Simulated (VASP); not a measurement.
# LaBPd3 (Pm-3m) in VASP: further runs

The runs below take LaBPd3 through single point, with r2SCAN.

All numbers are computed with VASP 6.6.1; they aren't measurements. Logs are shortened: lines on timing, memory, paths and dates and some standing lists are left out, and cuts for length are marked.

## 1. The cell of the first run

Symmetry: Pm-3m, No. 221, cubic system. The conventional cell has a = 4.332 Å, b = 4.332 Å, c = 4.332 Å, α = 90.00°, β = 90.00°, γ = 90.00°. La (site symmetry m-3m) has 12 Pd at 3.06 Å and 8 B at 3.75 Å within 4.0 Å. Within 2.9 Å of B (site symmetry m-3m) lie 6 Pd at 2.17 Å. Pd (site symmetry 4/mmm) has 2 B at 2.17 Å within 2.9 Å.

## 2. Single point, r2SCAN

Input file POSCAR:

```
LaBPd3
1.0
    4.3321867849      0.0000000000      0.0000000000
    0.0000000000      4.3321867849      0.0000000000
    0.0000000000      0.0000000000      4.3321867849
La B Pd
1 1 3
Direct
    0.0000000000      0.0000000000      0.0000000000
    0.5000000000      0.5000000000      0.5000000000
    0.0000000000      0.5000000000      0.5000000000
    0.5000000000      0.0000000000      0.5000000000
    0.5000000000      0.5000000000      0.0000000000
```

Input file INCAR.step1:

```
PREC = Accurate
ENCUT = 520
ISMEAR = -1
SIGMA = 0.1
LREAL = False
LASPH = True
NELM = 80
NBANDS = 30
GGA = PE
ALGO = Normal
EDIFF = 1E-4
LWAVE = True
LCHARG = False
```

Input file INCAR.step2:

```
PREC = Accurate
ENCUT = 520
EDIFF = 1E-6
ISMEAR = -1
SIGMA = 0.1
LREAL = False
LASPH = True
NELM = 80
ALGO = Normal
ISIF = 2
LWAVE = False
LCHARG = False
METAGGA = R2SCAN
LMIXTAU = True
NBANDS = 30
ISTART = 1
```

Input file KPOINTS:

```
Automatic mesh
0
Gamma
  6 6 6
```

Potentials or basis: VASP PAW PBE potentials, release 64 (La, B, Pd).

Launch:

```console
cat potpaw_PBE.64/La/POTCAR potpaw_PBE.64/B/POTCAR potpaw_PBE.64/Pd/POTCAR > POTCAR
cp INCAR.step1 INCAR
mpirun -np 1 vasp_std > vasp.out
cp INCAR.step2 INCAR
mpirun -np 1 vasp_std > vasp.out
```

OUTCAR:

```text
PREC = Accurate
   ENCUT = 520
   EDIFF = 1E-6
   ISMEAR = -1
   LREAL = False
   LASPH = True
   NELM = 80
   ISIF = 2
   METAGGA = R2SCAN
   ISTART = 1

 ion  position               nearest neighbor table
   1  0.000  0.000  0.000-   3 3.06   4 3.06   5 3.06   3 3.06   4 3.06   3 3.06   5 3.06   3 3.06
                             4 3.06   5 3.06   4 3.06   5 3.06
   2  0.500  0.500  0.500-   3 2.17   4 2.17   5 2.17   5 2.17   4 2.17   3 2.17
   3  0.000  0.500  0.500-   2 2.17   2 2.17   4 3.06   5 3.06   1 3.06   5 3.06   1 3.06   4 3.06
                             1 3.06   1 3.06   4 3.06   5 3.06   5 3.06   4 3.06
   4  0.500  0.000  0.500-   2 2.17   2 2.17   3 3.06   5 3.06   1 3.06   5 3.06   1 3.06   3 3.06
                             5 3.06   5 3.06   1 3.06   3 3.06   1 3.06   3 3.06
   5  0.500  0.500  0.000-   2 2.17   2 2.17   3 3.06   4 3.06   1 3.06   3 3.06   4 3.06   1 3.06
                             4 3.06   4 3.06   1 3.06   3 3.06   3 3.06   1 3.06

  LATTYP: Found a simple cubic cell.
 ALAT       =     4.3321867849

  Lattice vectors:

 A1 = (   4.3321867849,   0.0000000000,   0.0000000000)
 A2 = (   0.0000000000,   4.3321867849,   0.0000000000)
 A3 = (   0.0000000000,   0.0000000000,   4.3321867849)

Analysis of symmetry for initial positions (statically):
=====================================================================
 Subroutine PRICEL returns:
 Original cell was already a primitive cell.

 Routine SETGRP: Setting up the symmetry group for a
 simple cubic supercell.

 Subroutine GETGRP returns: Found 48 space group operations
 (whereof 48 operations were pure point group operations)
 out of a pool of 48 trial point group operations.

The static configuration has the point symmetry O_h .

Analysis of symmetry for dynamics (positions and initial velocities):
=====================================================================
 Subroutine PRICEL returns:
 Original cell was already a primitive cell.

 Routine SETGRP: Setting up the symmetry group for a
 simple cubic supercell.

 Subroutine GETGRP returns: Found 48 space group operations
 (whereof 48 operations were pure point group operations)
 out of a pool of 48 trial point group operations.

The dynamic configuration has the point symmetry O_h .

 Subroutine INISYM returns: Found 48 space group operations
 (whereof 48 operations are pure point group operations),
 and found     1 'primitive' translations

[... 95 lines left out ...]
   EDIFF  = 0.1E-05   stopping-criterion for ELM
   LREAL  =      F    real-space projection
   EDIFFG = 0.1E-04   stopping-criterion for IOM
   NSW    =      0    number of steps for IOM
   IBRION =     -1    ionic relax: 0-MD 1-quasi-New 2-CG
   NFREE  =      0    steps in history (QN), initial steepest desc. (CG)
   ISIF   =      2    stress and relaxation
   ISYM   =      2    0-nonsym 1-usesym 2-fastsym
   POTIM  = 0.5000    time-step for ionic-motion
   TEBEG  =    0.0;   TEEND  =   0.0 temperature during run
   PSTRESS=    0.0 pullay stress
   NELECT =      44.0000    total number of electrons
   NUPDOWN=      -1.0000    fix difference up-down
   EMIN   =  10.00;   EMAX   =-10.00  energy-range for DOS
   EFERMI =   0.00;   METHOD = LEGACY
   ISMEAR =    -1;   SIGMA  =   0.10  broadening in eV -4-tet -1-fermi 0-gaus
   EFERMI_NEDOS =   21; number of points for ismear=-14 and -15
   IALGO  =     38    algorithm
   IMIX   =      4    mixing-type and parameters
     AMIX     =   0.40;   BMIX     =  1.00
     AMIX_MAG =   1.60;   BMIX_MAG =  1.00
  volume/ion in A,a.u.               =      16.26       109.74
  Fermi-wavevector in a.u.,A,eV,Ry     =   1.334090  2.521065 24.215606  1.779797
  Thomas-Fermi vector in A             =   2.462898
   LORBIT       =      0    0 simple, 1 ext, 2 COOP (PROOUT), +10 PAW based schemes
   METAGGA = R2SCAN    functional components
   LHFCALC =     F    Hartree Fock is set to
   AEXX    =    0.0000 exact exchange contribution
   IVDW    =     0    specifies the selected vdW correction
   LEPSILON=     F    determine dielectric tensor
   LRPA    =     F    only Hartree local field effects (RPA)
 non-spin polarized calculation
  energy-cutoff  :      520.00
  volume of cell :       81.31
 maximum number of plane-waves:      2272
   NGX = 17   NGY = 17   NGZ = 17

 number of electron      43.9999998 magnetization

 Free energy of the ion-electron system (eV)
  ---------------------------------------------------
  ext. energy  EPLUGINS =         0.00000000
  ---------------------------------------------------
  free energy    TOTEN  =      -108.80484160 eV

  energy without entropy =     -108.68107433  energy(sigma->0) =     -108.74295796

 E-fermi :  10.2803     XC(G=0): -12.9323

 val. band max:       10.2412114036   @ k =   0.3333   0.3333   0.3333
 cond. band min:      10.3092695112   @ k =   0.5000   0.3333   0.3333
 fundamental gap:      0.0680581076
 Fermi energy:        10.2802789900

 k-point     1 :       0.0000    0.0000    0.0000
  band No.  band energies     occupation
      1     -23.6349      2.00000
      2      -6.9191      2.00000
      3      -6.9191      2.00000
      4      -6.9191      2.00000
      5      -0.4357      2.00000
      6       4.7937      2.00000
[... 649 lines left out ...]
     29      12.7820      0.00000
     30      12.7820      0.00000

------------------------ aborting loop because EDIFF is reached ----------------------------------------

  FORCE on cell =-STRESS in cart. coord.  units (eV):
  Direction    XX          YY          ZZ          XY          YZ          ZX
  --------------------------------------------------------------------------------------
  -------------------------------------------------------------------------------------
  Total        3.1197629      3.1197629      3.1197629     -0.0000000     -0.0000000      0.0000000
  in kB       61.4767151     61.4767151     61.4767151     -0.0000000     -0.0000000      0.0000000
  external PRESSURE =      61.4767151 kB  Pullay stress =       0.0000000 kB

 VOLUME and BASIS-vectors are now :
 -----------------------------------------------------------------------------
  energy-cutoff  :      520.00
  volume of cell :       81.31
      direct lattice vectors                 reciprocal lattice vectors
     4.332186785  0.000000000  0.000000000     0.230830306  0.000000000  0.000000000
     0.000000000  4.332186785  0.000000000     0.000000000  0.230830306  0.000000000
     0.000000000  0.000000000  4.332186785     0.000000000  0.000000000  0.230830306

 POSITION                                       TOTAL-FORCE (eV/Angst)
 -----------------------------------------------------------------------------------
      0.00000      0.00000      0.00000         0.000000      0.000000      0.000000
      2.16609      2.16609      2.16609         0.000000      0.000000      0.000000
      0.00000      2.16609      2.16609         0.000000      0.000000      0.000000
      2.16609      0.00000      2.16609         0.000000      0.000000      0.000000
      2.16609      2.16609      0.00000         0.000000      0.000000      0.000000
 -----------------------------------------------------------------------------------
    total drift:                               -0.000000      0.000000     -0.000000

  FREE ENERGIE OF THE ION-ELECTRON SYSTEM (eV)
  ---------------------------------------------------
  free  energy   TOTEN  =      -108.8048415951 eV

  energy  without entropy=     -108.6810743263  energy(sigma->0) =     -108.74295796
```

OSZICAR.step1:

```text
N       E                     dE             d eps       ncg     rms          rms(c)
DAV:   1     0.337798647091E+03    0.33780E+03   -0.18896E+04  1320   0.209E+03
DAV:   2     0.228046877730E+02   -0.31499E+03   -0.28601E+03  1374   0.350E+02
DAV:   3    -0.285067900873E+02   -0.51311E+02   -0.46743E+02  1686   0.125E+02
DAV:   4    -0.320957858460E+02   -0.35890E+01   -0.34588E+01  2212   0.375E+01
DAV:   5    -0.321948911184E+02   -0.99105E-01   -0.98138E-01  1748   0.455E+00    0.162E+01
DAV:   6    -0.304343406306E+02    0.17606E+01   -0.23505E+01  1856   0.310E+01    0.656E+00
DAV:   7    -0.300050247655E+02    0.42932E+00   -0.34260E+00  1976   0.143E+01    0.388E+00
DAV:   8    -0.299858997226E+02    0.19125E-01   -0.25700E-01  1916   0.301E+00    0.143E+00
DAV:   9    -0.299758307175E+02    0.10069E-01   -0.66729E-02  1970   0.207E+00    0.335E-01
DAV:  10    -0.299773026330E+02   -0.14719E-02   -0.67835E-03  1842   0.438E-01    0.151E-01
DAV:  11    -0.299781724172E+02   -0.86978E-03   -0.27537E-03  1940   0.260E-01    0.665E-02
DAV:  12    -0.299781619425E+02    0.10475E-04   -0.19262E-04  1364   0.606E-02
   1 F= -.29978162E+02 E0= -.29912593E+02  d E =-.131138E+00
```

It took 4.6 min on 1 thread of Intel Xeon 8481C, shared host; peak memory 0.23 GiB.

What came out:

```
Free energy            : -108.8048 eV
Pressure               : 6.1 GPa
Band gap on the k mesh : zero (bands 22 and 23 overlap by 1.67 eV)
```

Caveat: the cell stands under pressure; the PAW data sets were made with another functional, which shifts forces and pressure a little; spin-orbit coupling is left out, which moves the levels of the heavy elements.

## 3. Single point, r2SCAN

This run uses another cell than the first one, of 15.13 Å³/atom.

POSCAR, as its differences from that of step 2:

```diff
@@ -2,5 +2,5 @@
 1.0
-    4.3321867849      0.0000000000      0.0000000000
-    0.0000000000      4.3321867849      0.0000000000
-    0.0000000000      0.0000000000      4.3321867849
+    4.2290000000      0.0000000000      0.0000000000
+    0.0000000000      4.2290000000      0.0000000000
+    0.0000000000      0.0000000000      4.2290000000
 La B Pd
```

Input file INCAR.step1:

```
SYSTEM = LaBPd3
  PREC = Accurate
  ENCUT = 520
  ISMEAR = -1
  SIGMA = 0.1
  LREAL = .FALSE.
  LASPH = .TRUE.
  NELM = 100
  NBANDS = 30
  GGA = PE
  ALGO = Normal
  EDIFF = 1E-4
  LWAVE = .TRUE.
  LCHARG = .FALSE.
```

Input file INCAR.step2:

```
SYSTEM = LaBPd3
  PREC = Accurate
  ENCUT = 520
  EDIFF = 1E-6
  ISMEAR = -1
  SIGMA = 0.1
  LREAL = .FALSE.
  LASPH = .TRUE.
  NELM = 100
  ALGO = Normal
  ISIF = 2
  LWAVE = .FALSE.
  LCHARG = .FALSE.
  METAGGA = R2SCAN
  LMIXTAU = .TRUE.
  NBANDS = 30
  ISTART = 1
```

Input file KPOINTS:

```
Automatic mesh
0
G
  6 6 6
  0 0 0
```

Potentials or basis: VASP PAW PBE potentials, release 64 (La, B, Pd).

Launch:

```console
cat potpaw_PBE.64/La/POTCAR potpaw_PBE.64/B/POTCAR potpaw_PBE.64/Pd/POTCAR > POTCAR
cp INCAR.step1 INCAR
mpirun -np 1 vasp_std > vasp.out
cp INCAR.step2 INCAR
mpirun -np 1 vasp_std > vasp.out
```

It took 2.5 min on 1 thread of Intel Xeon 8481C, shared host; peak memory 0.22 GiB.

The run converged. Its results:

```
Free energy            : -108.3532 eV
Pressure               : 20.1 GPa
Band gap on the k mesh : zero (bands 22 and 23 overlap by 1.84 eV)
```

Levels at points of the mesh, in eV from the Fermi level:
| k point | band 20 | band 21 | band 22 | band 23 | band 24 | band 25 |
| --- | --- | --- | --- | --- | --- | --- |
| (0.00, 0.00, 0.00) | -2.02 | -1.69 | -1.69 | -1.69 | 2.01 | 2.01 |
| (0.50, 0.00, 0.00) | -2.90 | -2.02 | 0.14 | 0.14 | 1.61 | 2.22 |
| (0.50, 0.50, 0.00) | -3.18 | -1.65 | -0.24 | -0.24 | 1.97 | 1.97 |
| (0.50, 0.50, 0.50) | -2.24 | 0.16 | 0.16 | 0.16 | 1.63 | 1.63 |

Caveat: the cell stands under pressure; the PAW data sets were made with another functional, which shifts forces and pressure a little; spin-orbit coupling is left out, which moves the levels of the heavy elements.

## 4. Single point, r2SCAN

This run uses another cell than the first one, of 14.37 Å³/atom.

POSCAR, as its differences from that of step 3:

```diff
@@ -2,5 +2,5 @@
 1.0
-    4.2290000000      0.0000000000      0.0000000000
-    0.0000000000      4.2290000000      0.0000000000
-    0.0000000000      0.0000000000      4.2290000000
+    4.1573081841      0.0000000000      0.0000000000
+    0.0000000000      4.1573081841      0.0000000000
+    0.0000000000      0.0000000000      4.1573081841
 La B Pd
```

Input file INCAR.step1:

```
SYSTEM = LaBPd3
ALGO = Normal
EDIFF = 1E-4
ENCUT = 520
GGA = PE
ISMEAR = -1
LASPH = .TRUE.
LCHARG = .FALSE.
LREAL = .FALSE.
LWAVE = .TRUE.
NBANDS = 30
NELM = 100
PREC = Accurate
SIGMA = 0.1
```

Input file INCAR.step2:

```
SYSTEM = LaBPd3
ALGO = Normal
EDIFF = 1E-7
ENCUT = 520
ISIF = 2
ISMEAR = -1
ISTART = 1
LASPH = .TRUE.
LCHARG = .FALSE.
LMIXTAU = .TRUE.
LREAL = .FALSE.
LWAVE = .FALSE.
METAGGA = R2SCAN
NBANDS = 30
NELM = 100
PREC = Accurate
SIGMA = 0.1
```

Input file KPOINTS:

```
k-points
0
G
  6 6 6
  0 0 0
```

Launch:

```console
cat potpaw_PBE.64/La/POTCAR potpaw_PBE.64/B/POTCAR potpaw_PBE.64/Pd/POTCAR > POTCAR
cp INCAR.step1 INCAR
mpirun -np 1 vasp_std > vasp.out
cp INCAR.step2 INCAR
mpirun -np 1 vasp_std > vasp.out
```

Run time: 3.8 min. Hardware: 1 thread of Intel Xeon Platinum 8259CL at 2.50GHz (Skylake/Cascade Lake), shared host; peak memory 0.22 GiB.

Results (log left out):

* Free energy: -107.7319 eV
* Pressure: 32.9 GPa
* Band gap on the k mesh: zero (bands 22 and 23 overlap by 2.03 eV)

Levels at points of the mesh, in eV from the Fermi level:
| k point | band 19 | band 20 | band 21 | band 22 | band 23 | band 24 | band 25 | band 26 |
| --- | --- | --- | --- | --- | --- | --- | --- | --- |
| (0.00, 0.00, 0.00) | -2.14 | -2.14 | -1.85 | -1.85 | -1.85 | 2.09 | 2.09 | 2.40 |
| (0.50, 0.00, 0.00) | -3.20 | -2.97 | -2.13 | 0.08 | 0.08 | 1.61 | 2.28 | 2.69 |
| (0.50, 0.50, 0.00) | -3.60 | -3.41 | -1.83 | -0.20 | -0.20 | 1.97 | 1.97 | 2.57 |
| (0.50, 0.50, 0.50) | -2.37 | -2.37 | 0.17 | 0.17 | 0.17 | 1.69 | 1.69 | 1.69 |

Caveat: the cell stands under pressure; the PAW data sets were made with another functional, which shifts forces and pressure a little; spin-orbit coupling is left out, which moves the levels of the heavy elements.

## 5. Overview

| cell | gap on the mesh (eV) | pressure (GPa) |
| --- | --- | --- |
| a = 4.332 Å, 5 atoms | none | 6.1 |
| a = 4.229 Å, 5 atoms | none | 20.1 |
| a = 4.157 Å, 5 atoms | none | 32.9 |

Alike in all rows: task single point; level r2SCAN; potentials or basis VASP PAW PBE potentials, release 64 (La, B, Pd); no spin polarisation; k mesh 6 × 6 × 6; cutoff (eV) 520; smearing fermi-dirac 0.1 eV.

Caveats: the cell stands under pressure; the PAW data sets were made with another functional, which shifts forces and pressure a little; spin-orbit coupling is left out, which moves the levels of the heavy elements.

Absolute energies hang on the potentials; compare differences alone.

The gap in the log of VASP goes by the Fermi energy; the results here count the filled bands.